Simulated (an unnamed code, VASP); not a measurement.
# Ir21Pt11 (Ir0.67Pt0.33, fcc solid solution): VASP beside the unnamed code, part 2 of 2

One calculation is typed for both programs; each brings its own data sets. How far apart do they land? The cell is invented: As first built, before any earlier steps moved the atoms or strained the cell (in the runner's words): 2x2x2 conventional cells of the Ir type (32 atoms: 21 Ir, 11 Pt); Ir/Pt share their sites, the best of 600 random draws by like-pair counts in two shells; start lattice by linear mixing of the end members' cells; atoms moved at random by 0.02 A. It may not be a known or stable phase. Of the first pair: The structure shown is the start of the unnamed-code relaxation below; VASP solves that cell, so the two are compared at the walk's first step.

VASP 6.6.1 and the unnamed code.

So far: The structure; the unnamed code: relaxation, PBE.

**3. VASP: single point, PBE, start cell, pair 1**

Level of this step: PBE; plane waves and PAW (Ir, Pt); invented cell (VASP).

The same cell, functional, mesh and smearing now go to VASP, with its own data sets.

Lines of VASP's logs that name or quote its potential files are left out.

Input file INCAR:

```
SYSTEM = Ir21Pt11
PREC = Accurate
ENCUT = 400
EDIFF = 1E-06
NELM = 120
ISMEAR = 1
SIGMA = 0.15
LREAL = Auto
ALGO = Normal
GGA = PE
NBANDS = 176
LASPH = .TRUE.
LORBIT = 11
LWAVE = .FALSE.
LCHARG = .FALSE.
ISIF = 2
ISYM = 0
GGA_COMPAT = .FALSE.
KPAR = 4
```

Input file POSCAR:

```
Ir21Pt11
1.0
    7.8023700000     -0.0036300000     -0.0035200000
   -0.0036300000      7.8157100000     -0.0019300000
   -0.0035200000     -0.0019300000      7.8078800000
Ir Pt
21 11
Direct
    0.0030905093      0.2564316053      0.2506961930
    0.2534616975      0.9991158716      0.2486232471
    0.2499652136      0.2537334920      0.0000089119
    0.0003954467      0.2601618410      0.7502937423
    0.0044244571      0.4979640461      0.9981937023
    0.2478848268      0.4995809646      0.2487662139
    0.2527582646      0.7443652371      0.9975724952
    0.9992838044      0.4995447799      0.5024515746
    0.0024250801      0.7401571122      0.7484665542
    0.2506371988      0.5007428445      0.7518364366
    0.2520738380      0.7445754523      0.5029949654
    0.4929836668      0.9995145095      0.9979359782
    0.4994875172      0.9963756831      0.5027204825
    0.4999969810      0.2536254440      0.7502227860
    0.7502593799      0.2561884518      0.5032141064
    0.4962492125      0.4993947252      0.9963537643
    0.7521437458      0.4975008770      0.2550766306
    0.5008087639      0.5010411057      0.5046862729
    0.4975972151      0.7444302823      0.7486652321
    0.7495851397      0.4994634742      0.7464641496
    0.7477567028      0.7421450623      0.5058177692
    0.0038604089      0.0003126494      0.9997738428
    0.0003065197      0.9993932972      0.5010745437
    0.2519064389      0.9984075122      0.7508585733
    0.2502162396      0.2523091783      0.5010793862
    0.0029854494      0.7454342004      0.2521746232
    0.4987969687      0.2519918475      0.2510722641
    0.7478238048      0.0012800415      0.2537993425
    0.7501105157      0.2545450881      0.9988027046
    0.7477807375      0.9993153426      0.7484311832
    0.4981556384      0.7464444759      0.2514247332
    0.7492487355      0.7446726871      0.9979244781
```

Input file KPOINTS:

```
Points of the shifted mesh
64
Reciprocal
 0.1250000000  0.1250000000  0.1250000000 1
 0.1250000000  0.1250000000  0.3750000000 1
 0.1250000000  0.1250000000  0.6250000000 1
 0.1250000000  0.1250000000  0.8750000000 1
 0.1250000000  0.3750000000  0.1250000000 1
 0.1250000000  0.3750000000  0.3750000000 1
 0.1250000000  0.3750000000  0.6250000000 1
 0.1250000000  0.3750000000  0.8750000000 1
 0.1250000000  0.6250000000  0.1250000000 1
 0.1250000000  0.6250000000  0.3750000000 1
 0.1250000000  0.6250000000  0.6250000000 1
 0.1250000000  0.6250000000  0.8750000000 1
 0.1250000000  0.8750000000  0.1250000000 1
 0.1250000000  0.8750000000  0.3750000000 1
 0.1250000000  0.8750000000  0.6250000000 1
 0.1250000000  0.8750000000  0.8750000000 1
 0.3750000000  0.1250000000  0.1250000000 1
 0.3750000000  0.1250000000  0.3750000000 1
 0.3750000000  0.1250000000  0.6250000000 1
 0.3750000000  0.1250000000  0.8750000000 1
 0.3750000000  0.3750000000  0.1250000000 1
 0.3750000000  0.3750000000  0.3750000000 1
 0.3750000000  0.3750000000  0.6250000000 1
 0.3750000000  0.3750000000  0.8750000000 1
 0.3750000000  0.6250000000  0.1250000000 1
 0.3750000000  0.6250000000  0.3750000000 1
 0.3750000000  0.6250000000  0.6250000000 1
 0.3750000000  0.6250000000  0.8750000000 1
 0.3750000000  0.8750000000  0.1250000000 1
 0.3750000000  0.8750000000  0.3750000000 1
 0.3750000000  0.8750000000  0.6250000000 1
 0.3750000000  0.8750000000  0.8750000000 1
 0.6250000000  0.1250000000  0.1250000000 1
 0.6250000000  0.1250000000  0.3750000000 1
 0.6250000000  0.1250000000  0.6250000000 1
 0.6250000000  0.1250000000  0.8750000000 1
 0.6250000000  0.3750000000  0.1250000000 1
 0.6250000000  0.3750000000  0.3750000000 1
 0.6250000000  0.3750000000  0.6250000000 1
 0.6250000000  0.3750000000  0.8750000000 1
 0.6250000000  0.6250000000  0.1250000000 1
 0.6250000000  0.6250000000  0.3750000000 1
 0.6250000000  0.6250000000  0.6250000000 1
 0.6250000000  0.6250000000  0.8750000000 1
 0.6250000000  0.8750000000  0.1250000000 1
 0.6250000000  0.8750000000  0.3750000000 1
 0.6250000000  0.8750000000  0.6250000000 1
 0.6250000000  0.8750000000  0.8750000000 1
 0.8750000000  0.1250000000  0.1250000000 1
 0.8750000000  0.1250000000  0.3750000000 1
 0.8750000000  0.1250000000  0.6250000000 1
 0.8750000000  0.1250000000  0.8750000000 1
 0.8750000000  0.3750000000  0.1250000000 1
 0.8750000000  0.3750000000  0.3750000000 1
 0.8750000000  0.3750000000  0.6250000000 1
 0.8750000000  0.3750000000  0.8750000000 1
 0.8750000000  0.6250000000  0.1250000000 1
 0.8750000000  0.6250000000  0.3750000000 1
 0.8750000000  0.6250000000  0.6250000000 1
 0.8750000000  0.6250000000  0.8750000000 1
 0.8750000000  0.8750000000  0.1250000000 1
 0.8750000000  0.8750000000  0.3750000000 1
 0.8750000000  0.8750000000  0.6250000000 1
 0.8750000000  0.8750000000  0.8750000000 1
```

PAW data sets: Ir and Pt (PBE family, release 64).

Started as:

```bash
mpirun -np 4 vasp_std
```

Numbers of over 12 decimals in the logs are rounded to 6 here.

Output:

```text
[banner, memory and clock lines left out]
running    4 mpi-ranks, on    1 nodes
[...]
LDA part: xc-table for (Slater+PW92), standard interpolation
 POSCAR, INCAR and KPOINTS ok, starting setup
[...]
entering main loop
       N       E                     dE             d eps       ncg     rms          rms(c)
DAV:   1     0.275672447496E+04    0.27567E+04   -0.11515E+05 22528   0.136E+03
DAV:   2    -0.291849282071E+02   -0.27859E+04   -0.26931E+04 22640   0.454E+02
DAV:   3    -0.250789397510E+03   -0.22160E+03   -0.19594E+03 30016   0.118E+02
DAV:   4    -0.267737679561E+03   -0.16948E+02   -0.16010E+02 31784   0.304E+01
[...]
DAV:  18    -0.251700047416E+03    0.38089E-04   -0.13334E-04 34312   0.600E-02    0.266E-02
DAV:  19    -0.251700041035E+03    0.63810E-05   -0.31769E-05 31256   0.292E-02    0.101E-02
DAV:  20    -0.251700040251E+03    0.78425E-06   -0.71343E-06 24256   0.130E-02
   1 F= -.25170004E+03 E0= -.25170420E+03  d E =0.124741E-01
```

OUTCAR, selected parts (step 3):

```text
  Total       -0.1208970      0.3320054     -0.2698826      0.4093929      0.4874473      0.6730710
  in kB       -0.4068161      1.1171921     -0.9081498      1.3775997      1.6402513      2.2648715
  external PRESSURE =      -0.0659246 kB  Pullay stress =       0.0000000 kB

 POSITION                                       TOTAL-FORCE (eV/Angst)
 -----------------------------------------------------------------------------------
      0.02230      2.00370      1.95690        -0.014199     -0.005229      0.005488
      1.97310      7.80740      1.93840        -0.052274     -0.020555     -0.027086
      1.94940      1.98220     -0.00130         0.037263      0.029617      0.034682
     -0.00050      2.03190      5.85770        -0.019764     -0.148650     -0.021795
      0.02920      3.89000      7.79280        -0.002034      0.024069      0.014853
      1.93140      3.90320      1.94050         0.025724      0.052398     -0.016768
      1.96590      5.81490      7.78660        -0.006995      0.049468      0.059928
      7.79320      3.89970      3.91860        -0.024536      0.005890     -0.026334
      0.01360      5.78340      5.84250        -0.017324      0.007561      0.003044
      1.95110      3.91130      5.86840         0.011873      0.006781      0.024817
      1.96230      5.81750      3.92500         0.014127      0.024379     -0.037299
      3.83930      7.80820      7.78810         0.045826     -0.013213     -0.021769
      3.89180      7.78460      3.92150         0.008621      0.011513      0.055194
      3.89760      1.97900      5.85540         0.000165     -0.007983     -0.005841
[...]
-----------------------------------------------------------------------------------
    total drift:                                0.006549      0.001009     -0.012216

  FREE ENERGIE OF THE ION-ELECTRON SYSTEM (eV)
  ---------------------------------------------------
  free  energy   TOTEN  =      -251.7000402505 eV

  energy  without entropy=     -251.7125143454  energy(sigma->0) =     -251.70419828

[... 2 further parts left out ...]
[key lines of the parts left out:]
E-fermi :  10.2868
```

The run ends at a pressure of -0.01 GPa, with forces up to 0.15 eV/Å.

**4. Comparison**

Known differences besides the potentials themselves: the data sets hold 555 valence electrons in the unnamed code (on its default PAW (the set named soft_2) files) and 299 in VASP; the cutoff is 420 eV in the unnamed code and 400 eV in VASP (PREC = Accurate, projectors in real space). Total energies have different zeros and are not compared.

Forces on 8 of the 32 atoms, those with the largest forces and the largest differences (eV/Å; atoms numbered as in POSCAR):

```
atom         unnamed x, y, z            VASP x, y, z
 Ir3     0.037, 0.056, 0.034     0.037, 0.030, 0.035
 Ir4  -0.020, -0.103, -0.022  -0.020, -0.149, -0.022
 Ir7     0.003, 0.023, 0.045    -0.007, 0.049, 0.060
 Ir9  -0.006, -0.037, -0.008    -0.017, 0.008, 0.003
Ir13    0.007, -0.002, 0.065     0.009, 0.012, 0.055
Ir15    -0.012, 0.065, 0.015    -0.015, 0.027, 0.002
Ir20    -0.002, 0.002, 0.031    -0.002, 0.001, 0.063
Ir21   -0.006, 0.028, -0.028    0.004, 0.066, -0.051
```

The forces differ by 17 meV/Å r.m.s., which is 55.5 % of the r.m.s. force of 0.030 eV/Å (both taken over all components).

**5. The unnamed code: relaxation, PBE**

This run makes the geometry at which the two programs are then compared.

The structure compared here is the end of the unnamed-code relaxation.

This is the run of step 2 again, met here at its other cell.

**6. VASP: single point, PBE, relaxed cell, pair 2**

The same cell, functional, mesh and smearing now go to VASP, with its own data sets.

INCAR, as its differences from that of step 3:

```diff
@@ -2,3 +2,3 @@
 PREC = Accurate
-ENCUT = 400
+ENCUT = 500
 EDIFF = 1E-06
```

Input file POSCAR:

```
Ir21Pt11
1.0
    7.8004600000     -0.0004860000      0.0014810000
   -0.0004770000      7.8185000000      0.0019210000
    0.0014850000      0.0019170000      7.8046200000
Ir Pt
21 11
Direct
    0.0031700000      0.2569000000      0.2508500000
    0.2529800000      0.9989500000      0.2482200000
    0.2504300000      0.2542700000      0.0004500000
    0.0004100000      0.2591900000      0.7501400000
    0.0045100000      0.4978700000      0.9980800000
    0.2480400000      0.5001700000      0.2485800000
    0.2527200000      0.7446200000      0.9979300000
    0.9990700000      0.4995100000      0.5025500000
    0.0022900000      0.7397100000      0.7483200000
    0.2506900000      0.5008100000      0.7521700000
    0.2522500000      0.7444900000      0.5028200000
    0.4931000000      0.9993400000      0.9974900000
    0.4994500000      0.9964400000      0.5032800000
    0.4999200000      0.2537600000      0.7502200000
    0.7501700000      0.2568100000      0.5033200000
    0.4963800000      0.4991900000      0.9964100000
    0.7521800000      0.4977100000      0.2553300000
    0.5012900000      0.5010000000      0.5047900000
    0.4973500000      0.7442500000      0.7486900000
    0.7496700000      0.4994000000      0.7469300000
    0.7476500000      0.7424400000      0.5055700000
    0.0040100000      0.0005900000      0.9995500000
    0.0002600000      0.9993700000      0.5010800000
    0.2513900000      0.9982500000      0.7508600000
    0.2505100000      0.2523500000      0.5008000000
    0.0029100000      0.7451200000      0.2520700000
    0.4986500000      0.2519800000      0.2511300000
    0.7483000000      0.0010500000      0.2536700000
    0.7500000000      0.2541600000      0.9989600000
    0.7478300000      0.9992800000      0.7480100000
    0.4979700000      0.7465200000      0.2515400000
    0.7489200000      0.7446300000      0.9976300000
```

KPOINTS is that of step 3.

Started as:

```bash
mpirun -np 4 vasp_std
```

Output:

```text
[... set-up lines as in an earlier step ...]
 entering main loop
       N       E                     dE             d eps       ncg     rms          rms(c)
DAV:   1     0.323167984188E+04    0.32317E+04   -0.13155E+05 22528   0.164E+03
DAV:   2     0.192384915976E+02   -0.32124E+04   -0.31146E+04 22528   0.498E+02
DAV:   3    -0.245312643539E+03   -0.26455E+03   -0.23233E+03 29296   0.135E+02
DAV:   4    -0.267544629528E+03   -0.22232E+02   -0.20894E+02 32200   0.360E+01
[...]
DAV:  18    -0.251703405123E+03    0.40224E-04   -0.14039E-04 34992   0.626E-02    0.265E-02
DAV:  19    -0.251703398744E+03    0.63795E-05   -0.32172E-05 31496   0.299E-02    0.101E-02
DAV:  20    -0.251703397937E+03    0.80694E-06   -0.68694E-06 24320   0.133E-02
   1 F= -.25170340E+03 E0= -.25170797E+03  d E =0.137050E-01
```

OUTCAR, selected parts (step 6):

```text
  Total        0.0844377      0.0997224      0.0906875     -0.0099817     -0.0248875     -0.0222569
  in kB        0.2842179      0.3356665      0.3052550     -0.0335984     -0.0837716     -0.0749168
  external PRESSURE =       0.3083798 kB  Pullay stress =       0.0000000 kB

 POSITION                                       TOTAL-FORCE (eV/Angst)
 -----------------------------------------------------------------------------------
      0.02498      2.00905      1.95829        -0.008111     -0.030948      0.003207
      1.97325      7.81064      1.93956        -0.010334     -0.002693      0.009311
      1.95335      1.98789      0.00437         0.003447     -0.026206      0.003097
      0.00419      2.02791      5.85506         0.002748     -0.046222      0.000175
      0.03642      3.89451      7.79060        -0.027161      0.009994      0.011140
      1.93496      3.91094      1.94140         0.008607      0.001346      0.013403
      1.97246      5.82360      7.79027        -0.010714      0.028971      0.015215
      7.79371      3.90590      3.92465         0.017774     -0.003761     -0.011395
      0.01862      5.78486      5.84178        -0.010128      0.042975      0.010547
      1.95638      3.91690      5.87173        -0.001872     -0.012322     -0.013349
      1.96806      5.82164      3.92612        -0.009753      0.021531     -0.015970
      3.84741      7.81501      7.78768         0.026586      0.001488      0.006794
      3.89621      7.79139      3.93056         0.000698      0.011763     -0.007305
      3.90060      1.98522      5.85641        -0.004403     -0.024333     -0.002385
[...]
-----------------------------------------------------------------------------------
    total drift:                                0.000626      0.003462     -0.007135

  FREE ENERGIE OF THE ION-ELECTRON SYSTEM (eV)
  ---------------------------------------------------
  free  energy   TOTEN  =      -251.7033979367 eV

  energy  without entropy=     -251.7171029065  energy(sigma->0) =     -251.70796626

[... 2 further parts left out ...]
[key lines of the parts left out:]
E-fermi :  10.2917
```

The run ends at a pressure of 0.03 GPa, with forces up to 0.047 eV/Å.

**7. Differences**

What differs besides the data sets and the points named for the pairs above, as far as they apply: the data sets hold 555 valence electrons in the unnamed code (on its default PAW (the set named soft_2) files) and 299 in VASP; the cutoff is 420 eV in the unnamed code and 500 eV in VASP (PREC = Accurate, projectors in real space); the unnamed code's pressure holds a Pulay correction, VASP's none. Total energies have different zeros and are not compared.

The two programs side by side:

```
      quantity  unnamed  VASP  difference
pressure (GPa)   -0.04  0.03       -0.07
```

The largest component of a force difference here is 47 meV/Å.

**8. Summary of results**

```
r.m.s. force difference (single point, PBE, start cell, pair 1)   : 17 meV/Å
r.m.s. force difference (single point, PBE, relaxed cell, pair 2) : 16 meV/Å
```

**Reading.** The r.m.s. force difference is 17 meV/Å (single point, PBE, start cell, pair 1), beyond the 12 meV/Å picked in this series as the mark of a large difference. The data sets hold unlike numbers of valence electrons (555 in the unnamed code and 299 in VASP), so part of the differences may come from the potentials. What causes the difference of the single point, PBE, start cell, pair 1 pair stays open here. What causes the difference of the single point, PBE, relaxed cell, pair 2 pair stays open here. Such differences can come from data sets, numerical settings and the points named under the comparisons, not from the functional's error against experiment.

[Lines on the potential files, build, host, timing and source positions are cut from VASP's logs without a mark.]

[Logs are printed without paths, hosts, clocks, repeated set-up lines and the standing remarks that a program may print on its own settings, such as how far it seeks lower states.]

[Hosts, paths, dates, database ids (printed as entryN), source tags and the programs' standing remarks are cut or masked in the printed files.]

[VASP runs that did not converge can be left out without a line of their own.]
